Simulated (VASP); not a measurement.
The system is Li2Pt.

```
CELL_PARAMETERS angstrom
-4.18600 0.00000 0.00000
-2.09300 3.62518 2.66100
-2.09300 3.62518 -2.66100
ATOMIC_POSITIONS crystal
Li 0.67601 0.57676 0.07791
Li 0.65732 0.08991 0.58876
Li 0.32284 0.41228 0.92395
Li 0.34383 0.92106 0.40938
Pt 0.99565 0.00933 0.99922
Pt 0.00435 0.49067 0.50078
```

The cell isn't the ideal one: a zone-boundary wave of random shape, sigma 0.02 Å.

- Program: VASP 6.6.1
- Task: relaxation of cell and atoms
- Functional: PBE
- Potentials or basis: VASP PAW PBE potentials, release 64 (Li_sv, Pt)
- Cutoff: 600 eV
- k mesh: 7 × 6 × 6
- Occupations: methfessel-paxton, width 0.2 eV
- Spin: no spin polarisation

At the start: pressure 1.3 GPa; volume 13.46 Å³/atom.

How do energy, volume and symmetry change on relaxing?

Over 16 steps the energy falls by 7.5 meV/atom and the volume is 13.61 Å³/atom (+1.1 %); space group P6/mmm (No. 191, to 0.05 Å).

The path:
| step | energy change (eV) | largest force (eV/Å) | pressure (GPa) | volume (Å³) |
| --- | --- | --- | --- | --- |
| 1 | 0.0000 | 0.6528 | 1.31 | 80.76 |
| 2 | -0.0316 | 0.1579 | -0.25 | 82.05 |
| 3 | -0.0317 | 0.1565 | -0.30 | 82.10 |
| 4 | -0.0370 | 0.1196 | -0.15 | 81.92 |
| 5 | -0.0433 | 0.0731 | 0.29 | 81.43 |
| 6 | -0.0443 | 0.0447 | -0.13 | 81.81 |
| 7 | -0.0443 | 0.0452 | -0.07 | 81.75 |
| 8 | -0.0447 | 0.0320 | -0.05 | 81.72 |
| 9 | -0.0450 | 0.0214 | -0.01 | 81.66 |
| 10 | -0.0451 | 0.0133 | 0.03 | 81.64 |
| 11 | -0.0451 | 0.0108 | 0.06 | 81.62 |
| 12 | -0.0451 | 0.0094 | -0.02 | 81.70 |
| 13 | -0.0451 | 0.0094 | -0.02 | 81.71 |
| 14 | -0.0451 | 0.0056 | -0.01 | 81.69 |
| 15 | -0.0451 | 0.0060 | 0.01 | 81.67 |
| 16 | -0.0451 | 0.0042 | 0.01 | 81.67 |

Final structure:
```
Li Pt
1.0
    -4.19533   -0.00502   -0.00003
    -2.09330    3.62333    2.68431
    -2.09333    3.62342   -2.68446
Li Pt
4 2
Direct
  0.66639 0.58352 0.08324
  0.66755 0.08341 0.58308
  0.33268 0.41641 0.91681
  0.33338 0.91666 0.41689
  0.99996 0.00006 0.00001
  0.00004 0.49993 0.49998
```

Caveat: the cutoff is under 1.25 times the usual one of these potentials, so pressure, stress and relaxed cells hold a basis-set (Pulay) error.

Run time: the PBE cell relaxation behind this (6 atoms in its input) took 9.4 min on one MPI rank of Intel Xeon 6975P-C (Granite Rapids). Launch command: `mpirun -np 1 vasp_std > vasp.out`. The host was shared with other jobs, which can slow a run.
